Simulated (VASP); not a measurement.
# RuS2 (Laurite): convergence with the k-mesh and plane-wave cutoff, part 4 of 4

A convergence test on RuS2 (Laurite): the k-mesh and plane-wave cutoff. The series runs use r2SCAN. The start is a cell from a database of measured crystal structures.

VASP 6.6.1; r2SCAN; plane waves and PAW (Ru_pv, S).

Still holding for the runs below: Spin-orbit coupling is off here; it would split degenerate levels.

So far. Step 16 (Plane-wave cutoff: ENCUT = 410): Against the run before the energy moves by -0.11 meV an atom and the pressure by +0.35 GPa, after 14 cycles in 52 s.

## (17) Plane-wave cutoff: ENCUT = 520

File INCAR:

```
SYSTEM = RuS2
PREC = Accurate
ENCUT = 520
EDIFF = 1E-06
NELM = 100
ISMEAR = -1
SIGMA = 0.05
LREAL = .FALSE.
ALGO = Normal
METAGGA = R2SCAN
LASPH = .TRUE.
NBANDS = 64
LORBIT = 11
LWAVE = .FALSE.
LCHARG = .FALSE.
KPAR = 8
ISIF = 2
```

File POSCAR:

```
RuS2
1.0
    5.6106000000      0.0000000000      0.0000000000
    0.0000000000      5.6106000000      0.0000000000
    0.0000000000      0.0000000000      5.6106000000
Ru S
4 8
Direct
    0.0000000000      0.0000000000      0.0000000000
    0.5000000000      0.0000000000      0.5000000000
    0.5000000000      0.5000000000      0.0000000000
    0.0000000000      0.5000000000      0.5000000000
    0.3883100000      0.3883100000      0.3883100000
    0.1116900000      0.6116900000      0.8883100000
    0.8883100000      0.1116900000      0.6116900000
    0.6116900000      0.8883100000      0.1116900000
    0.6116900000      0.6116900000      0.6116900000
    0.8883100000      0.3883100000      0.1116900000
    0.1116900000      0.8883100000      0.3883100000
    0.3883100000      0.1116900000      0.8883100000
```

File KPOINTS:

```
Automatic mesh
0
Gamma
4 4 4
0 0 0
```

Potentials, in the order of the species: Ru_pv and S (PBE family, release 64).

Run with:

```bash
mpirun -np 8 vasp_std
```

Output:

```text
[... set-up lines as in an earlier step ...]
 entering main loop
       N       E                     dE             d eps       ncg     rms          rms(c)
DAV:   1     0.936348496324E+03    0.93635E+03   -0.58105E+04  1528   0.164E+03
DAV:   2    -0.127032186165E+03   -0.10634E+04   -0.10282E+04  1560   0.440E+02
DAV:   3    -0.202595412599E+03   -0.75563E+02   -0.73777E+02  1736   0.106E+02
DAV:   4    -0.204752230651E+03   -0.21568E+01   -0.21427E+01  1616   0.177E+01
[...]
DAV:  12    -0.174194206642E+03   -0.28777E-04   -0.26857E-04  1544   0.899E-02    0.320E-02
DAV:  13    -0.174194209752E+03   -0.31097E-05   -0.25359E-05  1664   0.201E-02    0.262E-02
DAV:  14    -0.174194208950E+03    0.80188E-06   -0.56975E-06  1296   0.116E-02
   1 F= -.17419421E+03 E0= -.17419420E+03  d E =-.131975E-04
```

It took 64 s on 8 MPI ranks of AMD EPYC 9R45, shared host; peak memory 2.7 GiB.

Parts of OUTCAR (step 17):

```text
  Total        2.1837174      2.1837174      2.1837174     -0.0000000      0.0000000      0.0000000
  in kB       19.8097549     19.8097549     19.8097549     -0.0000000      0.0000000      0.0000000
  external PRESSURE =      19.8097549 kB  Pullay stress =       0.0000000 kB

 POSITION                                       TOTAL-FORCE (eV/Angst)
 -----------------------------------------------------------------------------------
      0.00000      0.00000      0.00000         0.000000     -0.000000      0.000000
      2.80530      0.00000      2.80530         0.000000     -0.000000      0.000000
      2.80530      2.80530      0.00000         0.000000     -0.000000      0.000000
      0.00000      2.80530      2.80530         0.000000     -0.000000      0.000000
      2.17865      2.17865      2.17865        -0.012869     -0.012869     -0.012869
      0.62665      3.43195      4.98395         0.012869      0.012869     -0.012869
      4.98395      0.62665      3.43195        -0.012869      0.012869      0.012869
      3.43195      4.98395      0.62665         0.012869     -0.012869      0.012869
      3.43195      3.43195      3.43195         0.012869      0.012869      0.012869
      4.98395      2.17865      0.62665        -0.012869     -0.012869      0.012869
      0.62665      4.98395      2.17865         0.012869     -0.012869     -0.012869
      2.17865      0.62665      4.98395        -0.012869      0.012869     -0.012869
 -----------------------------------------------------------------------------------
    total drift:                                0.000000     -0.000000     -0.000000

  FREE ENERGIE OF THE ION-ELECTRON SYSTEM (eV)
  ---------------------------------------------------
  free  energy   TOTEN  =      -174.1942089502 eV

  energy  without entropy=     -174.1941957527  energy(sigma->0) =     -174.19420235

[... 1 part as in an earlier step ...]

[... 2 further parts left out ...]
[key lines of the parts left out:]
E-fermi :   9.3581
```

Against the run before the energy moves by -0.53 meV an atom and the pressure by +0.20 GPa, after 14 cycles in 64 s.

## (18) The plane-wave cutoff series as a table

This step: convergence of r2SCAN results with the cutoff; plane waves and PAW (VASP 6.6.1).

No new run; the numbers come from the runs before.

Differences are taken from the run with ENCUT = 520. Results of the series, by row:

```csv
setting,status,energy less the reference (meV/atom),pressure (GPa),largest force difference (meV/Å),gap (eV),SCF cycles,wall time (s)
ENCUT = 160,converged,861.3,-158.7,91.05,1.114,14,14.4
ENCUT = 190,converged,195.4,-51.53,3.165,0.992,14,21
ENCUT = 230,converged,48.92,-8.036,18.78,0.9478,14,22
ENCUT = 260,converged,8.399,-0.1411,20.38,0.9285,14,25
ENCUT = 300,converged,0.1918,1.455,12.15,0.9296,14,27
ENCUT = 340,converged,0.641,1.437,3.428,0.9332,14,40
ENCUT = 410,converged,0.5264,1.784,1.016,0.9349,14,52
ENCUT = 520,converged,0,1.981,0,0.9358,14,64
```

## (19) Summary of results

| Item | Value |
| --- | --- |
| k-mesh from which the energy stays within 10 meV/atom of the reference | 3 3 3 |
| k-mesh from which the energy stays within 1 meV/atom of the reference | 3 3 3 |
| k-mesh from which the pressure stays within 0.2 GPa of the reference | 3 3 3 |
| spread of the pressure over the k-mesh | 10.5 GPa |
| spread of the energy over the k-mesh | 444 meV/atom |
| plane-wave cutoff from which the energy stays within 10 meV/atom of the reference | ENCUT = 260 |
| plane-wave cutoff from which the energy stays within 1 meV/atom of the reference | ENCUT = 300 |
| plane-wave cutoff from which the pressure stays within 0.2 GPa of the reference | ENCUT = 410 |
| spread of the pressure over the plane-wave cutoff | 161 GPa |
| spread of the energy over the plane-wave cutoff | 861 meV/atom |

**Reading.** From 3 3 3 on, the energy stays within 1 meV an atom of the reference, at 22 % of its time. The pressure holds within 0.2 GPa from 3 3 3 on. The energy swings above and below the reference, since the sum over k-points is not variational. The gap in the table jumps with the points that each mesh happens to hold, and is no measure of convergence. From ENCUT = 300 on, the energy stays within 1 meV an atom of the reference, at 42 % of its time. The pressure holds within 0.2 GPa from ENCUT = 410 on. These cutoffs are 0.6 to 2 times the default of the data sets, about 260 eV; at the default the run is off by +8.4 meV an atom, -2.12 GPa, 20.4 meV/Å in forces, and at 1.3 times by +0.6 meV an atom, -0.54 GPa, 3.4 meV/Å in forces. Energy differences between like cells converge faster than these totals. Differences are taken from the run with 7 7 7, which is itself not the exact limit. The run at 1 1 1 is over 30 meV an atom or 2 GPa off and describes the material poorly. The runs at ENCUT = 160; ENCUT = 190; ENCUT = 230; ENCUT = 260 are over 30 meV an atom or 2 GPa off and describe the material poorly.

[Lines on the potential files, build, host, timing and source positions are cut from VASP's logs without a mark.]

[Logs are printed without paths, hosts, clocks, repeated set-up lines and the standing remarks that a program may print on its own settings, such as how far it seeks lower states.]

[Hosts, paths, dates, database ids (printed as entryN), source tags and the programs' standing remarks are cut or masked in the printed files.]

[A measured line is paired with the nearest computed mode of its activity, which favours agreement.]

[In band tables of VASP the shares of atoms and orbitals are scaled to a sum of 1 inside the atoms' spheres.]
